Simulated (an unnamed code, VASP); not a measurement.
**CaF2 (Fluorite) in two plane-wave programs**

Wanted: the spread between two codes on one cell, functional and k mesh. The cell is a member of a volume series, scaled by 1.015 from a relaxed one, so a pressure remains.

Program: the unnamed code. Level of theory: plane waves, with VASP 6.6.1 beside it; single point at LDA, single point at r2SCAN and single point at RPBE. Results are calculated unless marked as measured.

### 1. Set-up

The structure is cubic, space group Fm-3m (No. 225). The conventional cell has a = 5.364 Å, b = 5.364 Å, c = 5.364 Å, α = 90.00°, β = 90.00°, γ = 90.00°. Nearest to Ca lie 8 F at 2.32 Å. F has 4 Ca at 2.32 Å nearest. Farther neighbours and most contacts between anions are not listed.

### 2. VASP: single point, LDA, volume scaled by 1.015

A single point gives forces, pressure and levels at one fixed geometry, so differences don't come from the geometry; what else differs is listed under the comparison.

Lines of VASP's logs that name or quote its potential files are left out.

The input asks for a relaxation, which ended at its first step since no free force or stress exceeded the threshold; so it serves as a single point.

Input file INCAR:

```
SYSTEM = CaF2
PREC = Accurate
ENCUT = 520
EDIFF = 1E-06
NELM = 100
ISMEAR = 0
SIGMA = 0.03
LREAL = .FALSE.
ALGO = Normal
GGA = CA
NBANDS = 18
LORBIT = 11
LWAVE = .FALSE.
LCHARG = .FALSE.
KPAR = 8
IBRION = 2
NSW = 30
ISIF = 4
EDIFFG = -0.01
```

Input file POSCAR:

```
CaF2
1.0
    0.0000000000      2.6820676224      2.6820676224
    2.6820676224      0.0000000000      2.6820676224
    2.6820676224      2.6820676224      0.0000000000
Ca F
1 2
Direct
    0.0000000000      0.0000000000      0.0000000000
    0.7500000000      0.7500000000      0.7500000000
    0.2500000000      0.2500000000      0.2500000000
```

Input file KPOINTS:

```
Automatic mesh
0
Gamma
8 8 8
0 0 0
```

The projector-augmented-wave data sets are Ca_sv and F (LDA family, release 64).

Run with:

```console
> mpirun -np 8 vasp_std
```

Numbers of over 12 decimals in the logs are rounded to 6 here.

The program printed:

```text
[banner, memory and clock lines left out]
running    8 mpi-ranks, on    1 nodes
 distrk:  each k-point on    1 cores,    8 groups
 distr:  one band on    1 cores,    1 groups

 POSCAR found type information on POSCAR CaF
 POSCAR found :  2 types and       3 ions
|                                                                             |
|           W    W    AA    RRRRR   N    N  II  N    N   GGGG   !!!           |
|           W    W   A  A   R    R  NN   N  II  NN   N  G    G  !!!           |
|           W    W  A    A  R    R  N N  N  II  N N  N  G       !!!           |
|           W WW W  AAAAAA  RRRRR   N  N N  II  N  N N  G  GGG   !            |
|           WW  WW  A    A  R   R   N   NN  II  N   NN  G    G                |
|           W    W  A    A  R    R  N    N  II  N    N   GGGG   !!!           |
|                                                                             |
|     For optimal performance we recommend to set                             |
|       NCORE = 2 up to number-of-cores-per-socket                            |
|     NCORE specifies how many cores store one orbital (NPAR=cpu/NCORE).      |
|     This setting can greatly improve the performance of VASP for DFT.       |
|     The default, NCORE=1 might be grossly inefficient on modern             |
|     multi-core architectures or massively parallel machines. Do your        |
|     Unfortunately you need to use the default for GW and RPA                |
|     calculations (for HF NCORE is supported but not extensively tested      |
|     yet).                                                                   |
|                                                                             |

 LDA part: xc-table for (Slater(with rela. corr.)+CA(PZ))
 , standard interpolation
 POSCAR, INCAR and KPOINTS ok, starting setup
 FFT: planning ... GRIDC
 FFT: planning ... GRID_SOFT
 FFT: planning ... GRID
 WAVECAR not read
 entering main loop
       N       E                     dE             d eps       ncg     rms          rms(c)
DAV:   1     0.214867990413E+03    0.21487E+03   -0.13731E+04  1044   0.136E+03
DAV:   2    -0.909622474872E+01   -0.22396E+03   -0.21632E+03  1238   0.361E+02
DAV:   3    -0.199076527485E+02   -0.10811E+02   -0.10774E+02  1122   0.858E+01
DAV:   4    -0.202818384444E+02   -0.37419E+00   -0.37383E+00  1704   0.128E+01
DAV:   5    -0.202847067135E+02   -0.28683E-02   -0.28682E-02  1182   0.113E+00    0.770E+00
DAV:   6    -0.190667855445E+02    0.12179E+01   -0.53627E+00  1066   0.164E+01    0.305E+00
DAV:   7    -0.190251861450E+02    0.41599E-01   -0.15653E-01  1224   0.371E+00    0.165E+00
DAV:   8    -0.190050815369E+02    0.20105E-01   -0.30635E-02  1284   0.195E+00    0.166E-01
DAV:   9    -0.190055500285E+02   -0.46849E-03   -0.42351E-03  1444   0.492E-01    0.113E-01
DAV:  10    -0.190056986271E+02   -0.14860E-03   -0.37008E-04  1174   0.166E-01    0.202E-02
DAV:  11    -0.190057035942E+02   -0.49670E-05   -0.22083E-05  1232   0.497E-02    0.912E-03
DAV:  12    -0.190057030083E+02    0.58590E-06   -0.77815E-06  1610   0.262E-02
   1 F= -.19005703E+02 E0= -.19005703E+02  d E =-.190057E+02
 curvature:   0.00 expect dE= 0.000E+00 dE for cont linesearch  0.000E+00
 trial: gam= 0.00000 g(F)=  0.851E-47 g(S)=  0.514E-34 ort = 0.000E+00 (trialstep = 0.100E+01)
 search vector abs. value=  0.100E-09
 reached required accuracy - stopping structural energy minimisation
```

Parts of OUTCAR (step 2):

```text
ion  position               nearest neighbor table
   1  0.000  0.000  0.000-   2 2.32   2 2.32   2 2.32   2 2.32   3 2.32   3 2.32   3 2.32   3 2.32

  LATTYP: Found a face centered cubic cell.
 ALAT       =     5.3641352448

 Subroutine GETGRP returns: Found 48 space group operations
 (whereof 48 operations were pure point group operations)

The static configuration has the point symmetry O_h .

 Found     29 irreducible k-points:

   k-points           NKPTS =     29   k-points in BZ     NKDIM =     29   number of bands    NBANDS=     18

   dimension x,y,z NGX =    28 NGY =   28 NGZ =   28
   dimension x,y,z NGXF=    56 NGYF=   56 NGZF=   56

   ENCUT  =  520.0 eV  38.22 Ry    6.18 a.u.   7.05  7.05  7.05*2*pi/ulx,y,z

   NELECT =      24.0000    total number of electrons

 k-points in reciprocal lattice and weights: Automatic mesh
   0.00000000  0.00000000  0.00000000       0.002
   0.12500000  0.00000000  0.00000000       0.016
   0.25000000  0.00000000  0.00000000       0.016
   0.37500000  0.00000000  0.00000000       0.016
   0.50000000  0.00000000  0.00000000       0.008
   0.12500000  0.12500000  0.00000000       0.012
   0.25000000  0.12500000  0.00000000       0.047
   0.37500000  0.12500000  0.00000000       0.047
   0.50000000  0.12500000  0.00000000       0.047
[...]
-0.37500000  0.50000000  0.12500000       0.023
  -0.25000000  0.50000000  0.25000000       0.012

 average (electrostatic) potential at core
       1 -45.1282       2 -76.5778       3 -76.5778

 E-fermi :  -0.8991

 k-point     1 :       0.0000    0.0000    0.0000
  band No.  band energies     occupation
    ...
      8      -3.4063      2.00000
      9      -3.4063      2.00000
     10      -1.3237      2.00000
     11      -1.3237      2.00000
     12      -1.3237      2.00000
     13       6.1705      0.00000
     14       8.1748      0.00000
     15       8.1748      0.00000
     16      10.5717      0.00000
     17      10.5717      0.00000
    ...

 k-point     2 :       0.1250    0.0000    0.0000
  band No.  band energies     occupation
    ...
      8      -3.3269      2.00000
      9      -3.2549      2.00000
     10      -1.5256      2.00000
     11      -1.4033      2.00000
     12      -1.4033      2.00000
     13       6.5859      0.00000
     14       8.2145      0.00000
     15       8.2145      0.00000
     16      10.4044      0.00000
     17      10.5242      0.00000
    ...

 k-point     3 :       0.2500    0.0000    0.0000
  band No.  band energies     occupation
    ...
      8      -3.1208      2.00000
      9      -2.8983      2.00000
     10      -1.9450      2.00000
     11      -1.6025      2.00000
     12      -1.6025      2.00000
     13       7.5092      0.00000
     14       8.3072      0.00000
     15       8.3072      0.00000
     16      10.1269      0.00000
     17      10.4095      0.00000
    ...

  Total       -0.3704911     -0.3704911     -0.3704911     -0.0000000     -0.0000000      0.0000000
  in kB      -15.3832877    -15.3832877    -15.3832877     -0.0000000     -0.0000000      0.0000000
  external PRESSURE =     -15.3832877 kB  Pullay stress =       0.0000000 kB

  energy-cutoff  :      520.00
  volume of cell :       38.59
      direct lattice vectors                 reciprocal lattice vectors
     0.000000000  2.682067622  2.682067622    -0.186423338  0.186423338  0.186423338
     2.682067622  0.000000000  2.682067622     0.186423338 -0.186423338  0.186423338
     2.682067622  2.682067622  0.000000000     0.186423338  0.186423338 -0.186423338

 POSITION                                       TOTAL-FORCE (eV/Angst)
 -----------------------------------------------------------------------------------
      0.00000      0.00000      0.00000        -0.000000      0.000000     -0.000000
      4.02310      4.02310      4.02310         0.000000      0.000000      0.000000
      1.34103      1.34103      1.34103        -0.000000     -0.000000     -0.000000
 -----------------------------------------------------------------------------------
    total drift:                                0.000000      0.000000      0.000000

  FREE ENERGIE OF THE ION-ELECTRON SYSTEM (eV)
  ---------------------------------------------------
  free  energy   TOTEN  =       -19.0057030083 eV

  energy  without entropy=      -19.0057030083  energy(sigma->0) =      -19.00570301

 reached required accuracy - stopping structural energy minimisation

 total charge
# of ion       s       p       d       tot
------------------------------------------
    1        2.025   5.870   0.250   8.145
    2        1.725   4.373   0.000   6.098
    3        1.725   4.373   0.000   6.098
--------------------------------------------------
tot          5.475  14.615   0.250  20.341

[... 3 further parts left out ...]
```

### 3. The unnamed code: single point, LDA, volume scaled by 1.015

The unnamed code runs on its default PAW (the set named soft_2) files.

The same cell, functional (in two slightly different forms), mesh and smearing now go to the unnamed code, which takes its cutoff from its data sets.

Input file input.yaml:

```yaml
crystal:
  lattice:
    - [0.0, 2.68206762, 2.68206762]
    - [2.68206762, 0.0, 2.68206762]
    - [2.68206762, 2.68206762, 0.0]
  atoms:
    - { symbol: Ca, position: [0.0, 0.0, 0.0] }
    - { symbol: F, position: [0.75, 0.75, 0.75] }
    - { symbol: F, position: [0.25, 0.25, 0.25] }
hamiltonian:
  xc: lda
  pseudopotentials: { kind: paw }
kpoints:
  mp_grid: { grid: [8, 8, 8] }
scf:
  occupations: { method: gaussian, width: 0.03 }
  n_extra_bands: 4
output:
  forces: true
  stress: true
  eigenvalues: true
```

Run with:

```console
> dft run input.yaml --threads 2 --pin off --max-ram 4608MiB --backend cpu --events-out ev --progress --plain --runs-dir out
```

The program printed:

```text
scf.n_extra_bands = 4 over 12 filled bands (N_el = 24.0): the run solves 16 bands
Engine: dft, aarch64-unknown-linux-gnu
Pseudopotentials: kind: paw
Pseudopotential: Ca, paw, valence charge 10, recommended cutoff 420 eV (normal), Ca.paw
Pseudopotential: F, paw, valence charge 7, recommended cutoff 420 eV (normal), F.paw
Functional definition: SPW92
  exchange = slater_x
  correlation = pw_c
Crystal: 3 atoms, lattice volume = 38.587 Å³
Basis set: ecut = 420 eV, 749 PW (Γ)
Bands: 16, of which v1, the nominal top of the filled ones, is band 12 counted from 1 (11 counted from 0)
Symmetry: 48 space group operations
Space group: Fm-3m (ITA 225), of the structure as read, at distance tolerance 3.4e-5 Å
k-points: 29 of 512
Non-local potential: Ca, projectors of the file, l = 0: 3, l = 1: 2, l = 2: 2
Non-local potential: F, projectors of the file, l = 0: 2, l = 1: 2, l = 2: 1
PAW form: soft (Blöchl's): semilocal exchange-correlation on the pseudo side does not see the compensation charge
PAW frozen core: Ca, regenerated for the run's functional, and the local potential with it (the file was generated under x = pbe(κ = 0.804, μ = 0.219515), c = pbe(β = 0.066725))
PAW frozen core: F, regenerated for the run's functional, and the local potential with it (the file was generated under x = pbe(κ = 0.804, μ = 0.219515), c = pbe(β = 0.066725))
PAW one-centre angular grid: Ca, 110 points (default); XC on 64 Gauss nodes
PAW one-centre angular grid: F, 110 points (default); XC on 64 Gauss nodes
Initial density: superposition of atomic densities (neutral atoms: chi_scale 0, normalization atom), corrected by the library's trained network
Initial wavefunctions: pseudopotential atomic-orbital guess
Functional: x = slater, c = lda
SCF iter   1: F=—  HF=-3366.683643 eV  |F-HF|=—  |Δ(HF+E_count)|=         —  Δρ=1.95e-2  dr2=1.05e-1  ethr=1.77e-3  ⟨swp⟩=6.4  Hψ=2844  notcnv=0
preconditioner: auto → none  [insulator: Δε(μ)=6.972 eV  Ē_g=18.268 eV  σ=0.030 eV  W_gap=1.00  n_scr=14 (ndim 8)  ℏωp=28.0 eV  f_vac=0.104  D(μ)=0.00/eV (n_scr^D=0)  ε∞_Penn≈3.4]
SCF iter   2: F=—  HF=-3366.656913 eV  |F-HF|=—  |Δ(HF+E_count)|=   2.67e-2  Δρ=1.03e-2  dr2=1.92e-2  ethr=4.36e-4  ⟨swp⟩=2.0  Hψ=1100  notcnv=0
SCF iter   3: F=—  HF=-3366.650735 eV  |F-HF|=—  |Δ(HF+E_count)|=   6.18e-3  Δρ=2.01e-3  dr2=8.01e-4  ethr=8.01e-5  ⟨swp⟩=2.0  Hψ=787  notcnv=0
SCF iter   4: F=—  HF=-3366.650492 eV  |F-HF|=—  |Δ(HF+E_count)|=   2.43e-4  Δρ=4.80e-4  dr2=2.42e-5  ethr=3.34e-6  ⟨swp⟩=2.9  Hψ=808  notcnv=0
SCF iter   5: F=—  HF=-3366.650485 eV  |F-HF|=—  |Δ(HF+E_count)|=   7.25e-6  Δρ=3.40e-5  dr2=1.72e-7  ethr=1.01e-7  ⟨swp⟩=2.0  Hψ=644  notcnv=0
SCF iter   6: F=-3366.650485 eV  HF=-3366.650485 eV  |F-HF|=2.64e-9  |Δ(HF+E_count)|=   6.18e-9  Δρ=3.52e-6  dr2=3.24e-9  ethr=4.17e-10  ⟨swp⟩=5.0  Hψ=2085  notcnv=0
SCF 1 converged in 6 iterations: F = -3366.650485 eV  dr2 = 3.24e-9
  greatest PAW one-centre occupation: 0.996 electrons in one spin orbital (limit 2), on the Ca atom at site 0 (counted from 0), in its partial waves of l = 0
SCF converged after 6 iterations
Free energy (F): -3366.650485 eV
Harris-Foulkes:  -3366.650485 eV  (|F-HF|=2.64e-9)
Internal energy: -3366.650485 eV  (E = F + TS)
E sigma→0 (E₀):  -3366.650485 eV
Fermi energy:    7.055990 eV
--- Per-component energies (eV) ---
  E_band       = -179.477721
  E_kinetic    = 690.962994
  E_local      = -1743.105593  (includes V_loc(G=0)·N_el)
  E_nonlocal   = 218.311858
  E_hartree    = 614.610926
  E_xc         = -293.241374
  E_vxc        = -374.616693  (∫ρ·V_xc dr)
  E_paw        = -1191.512611  (= ΣΔE_a)
  E_vpaw       = -200.254261  (= ΣTr[D̂ρ^β])
  E_aug_tail   = 0.004031  (compensation charges beyond the density's cutoff)
  E_ewald      = -1663.190386
  E_core_change = 0.509669  (= ΣΔE_core)
  E_smearing   = -0.000000  (= −TS)
  E_closure    = 0.000000  (closes the sum)
  Σ components = -3366.650485   (vs F -3366.650485, Δ=0.00e0)
--- Forces (eV/Å), atoms counted from 1 ---
  atom   1  Ca    -0.00000000     0.00000000     0.00000000
  atom   2  F      0.00000000    -0.00000000    -0.00000000
  atom   3  F      0.00000000     0.00000000    -0.00000000
  max |Σ_I F_I| component: 2.08e-17 eV/Å
--- Stress (GPa, compression-positive) ---
       -2.069320      -0.000000       0.000000
        0.000000      -2.069320      -0.000000
        0.000000       0.000000      -2.069320
  P = ⅓ Tr σ = -2.0693 GPa (-20.693 kbar)
--- Band table (eV; the first three rows and the last of 29) ---
  k-point 0: bands = [... 8 lower, 1.0922, 3.1624, 3.1624, 3.1624, 10.6806, 12.6777, 12.6777, 15.0601]
  k-point 1: bands = [... 8 lower, 1.2411, 2.9624, 3.0838, 3.0838, 11.0952, 12.7168, 12.7168, 14.8934]
  k-point 2: bands = [... 8 lower, 1.5941, 2.5447, 2.8848, 2.8848, 12.0168, 12.8083, 12.8083, 14.6183]
  k-point 28: bands = [... 8 lower, 2.3109, 2.3109, 3.1183, 3.3309, 11.8088, 13.3478, 13.6181, 13.6181]
```

The job ended after 1.1 s (2 threads of Arm Neoverse V2, shared host; peak memory 0.27 GiB).

Reading the cycles: dr2 is the Hartree energy of the density residual (eV), the measure of convergence; HF is the Harris–Foulkes estimate of the energy, which meets the free energy F at convergence.

The run ends at a pressure of -2.07 GPa.

### 4. Side by side

Known differences besides the potentials themselves: the two LDA forms differ slightly; the cutoff is 420 eV in the unnamed code and 520 eV in VASP; VASP's log shows a relativistic correction to its local exchange, the unnamed code's none. Total energies have different zeros and are not compared.

Compared:

```csv
quantity,unnamed code,VASP,difference
pressure (GPa),-2.07,-1.54,-0.53
pressure without the unnamed code's Pulay correction (GPa),-2.94,-1.54,-1.40
gap on the k mesh (eV),7.249,7.224,+0.025
```

A gap on the mesh is an upper bound, since the band edges may lie between its points. The unnamed code's pressure holds a Pulay correction of 0.87 GPa; VASP's holds none.

### 5. What the set-up changes

Further runs change the set-up of one program: the unnamed code's method, potentials or start, or VASP's data sets, cutoff or form of LDA. The table gives the unnamed code less VASP for each quantity, since a change that brings one quantity closer may part another.

| run | pressure (GPa) | gap on the k mesh (eV) |
| --- | --- | --- |
| as above | -0.53 | 0.025 |
| unnamed code's all-electron LAPW method | -0.52 | 0.011 |

The further unnamed-code run took 4.4 s on 2 threads of Arm Neoverse V2, shared host.

### 6. VASP: single point, r2SCAN, volume scaled by 1.015

A single point gives forces, pressure and levels at one fixed geometry, so differences don't come from the geometry; what else differs is listed under the comparison. The cell compared in this pair holds 41.13 Å³, against 38.59 Å³ for the pair before.

The input asks for a relaxation, which ended at its first step since no free force or stress exceeded the threshold; so it serves as a single point.

INCAR: that of step 2 with these lines changed.

```diff
@@ -9,3 +9,4 @@
 ALGO = Normal
-GGA = CA
+METAGGA = R2SCAN
+LASPH = .TRUE.
 NBANDS = 18
```

Input file POSCAR:

```
CaF2
1.0
    0.0000000000      2.7397045855      2.7397045855
    2.7397045855      0.0000000000      2.7397045855
    2.7397045855      2.7397045855      0.0000000000
Ca F
1 2
Direct
    0.0000000000      0.0000000000      0.0000000000
    0.7500000000      0.7500000000      0.7500000000
    0.2500000000      0.2500000000      0.2500000000
```

KPOINTS is that of step 2.

Potentials, in the order of the species: Ca_sv and F (PBE family, release 64).

Run with:

```console
> mpirun -np 8 vasp_std
```

The program printed:

```text
[banner, memory and clock lines left out]
running    8 mpi-ranks, on    1 nodes
[...]
[... a notice as in an earlier step ...]

|                                                                             |
|               ----> ADVICE to this user running VASP <----                  |
|                                                                             |
|     You enforced a specific xc type in the INCAR file but a different       |
|     [... a line on the potential file left out ...]
|     I HOPE YOU KNOW WHAT YOU ARE DOING!                                     |
|                                                                             |

 LDA part: xc-table for (None), standard interpolation
 POSCAR, INCAR and KPOINTS ok, starting setup
[...]
entering main loop
       N       E                     dE             d eps       ncg     rms          rms(c)
DAV:   1     0.210579694922E+03    0.21058E+03   -0.13851E+04  1044   0.139E+03
DAV:   2    -0.219835700343E+02   -0.23256E+03   -0.22490E+03  1252   0.371E+02
DAV:   3    -0.332998453424E+02   -0.11316E+02   -0.11269E+02  1172   0.877E+01
DAV:   4    -0.337567853263E+02   -0.45694E+00   -0.45634E+00  1790   0.131E+01
[...]
DAV:  11    -0.259481343428E+02    0.14628E-03   -0.27433E-03  1104   0.401E-01    0.413E-02
DAV:  12    -0.259480998799E+02    0.34463E-04   -0.18562E-04  1256   0.113E-01    0.355E-03
DAV:  13    -0.259480999309E+02   -0.50954E-07   -0.96007E-06  1386   0.248E-02
   1 F= -.25948100E+02 E0= -.25948100E+02  d E =-.259481E+02
[...]
reached required accuracy - stopping structural energy minimisation
```

Parts of OUTCAR (step 6):

```text
  Total       -0.3731206     -0.3731206     -0.3731206      0.0000000     -0.0000000     -0.0000000
  in kB      -14.5351199    -14.5351199    -14.5351199      0.0000000     -0.0000000     -0.0000000
  external PRESSURE =     -14.5351199 kB  Pullay stress =       0.0000000 kB

 POSITION                                       TOTAL-FORCE (eV/Angst)
 -----------------------------------------------------------------------------------
      0.00000      0.00000      0.00000        -0.000000     -0.000000      0.000000
      4.10956      4.10956      4.10956         0.000000      0.000000     -0.000000
      1.36985      1.36985      1.36985        -0.000000     -0.000000      0.000000
 -----------------------------------------------------------------------------------
    total drift:                                0.000000     -0.000000      0.000000

  FREE ENERGIE OF THE ION-ELECTRON SYSTEM (eV)
  ---------------------------------------------------
  free  energy   TOTEN  =       -25.9480999309 eV

  energy  without entropy=      -25.9480999309  energy(sigma->0) =      -25.94809993

[... 2 parts as in an earlier step ...]

[... 2 further parts left out ...]
[key lines of the parts left out:]
E-fermi :  -1.3859
```

[end of part 1 of 2]

[Lines on the potential files, build, host, timing and source positions are cut from VASP's logs without a mark.]

[Logs are printed without paths, hosts, clocks, repeated set-up lines and the standing remarks that a program may print on its own settings, such as how far it seeks lower states.]

[Hosts, paths, dates, database ids (printed as entryN), source tags and the programs' standing remarks are cut or masked in the printed files.]
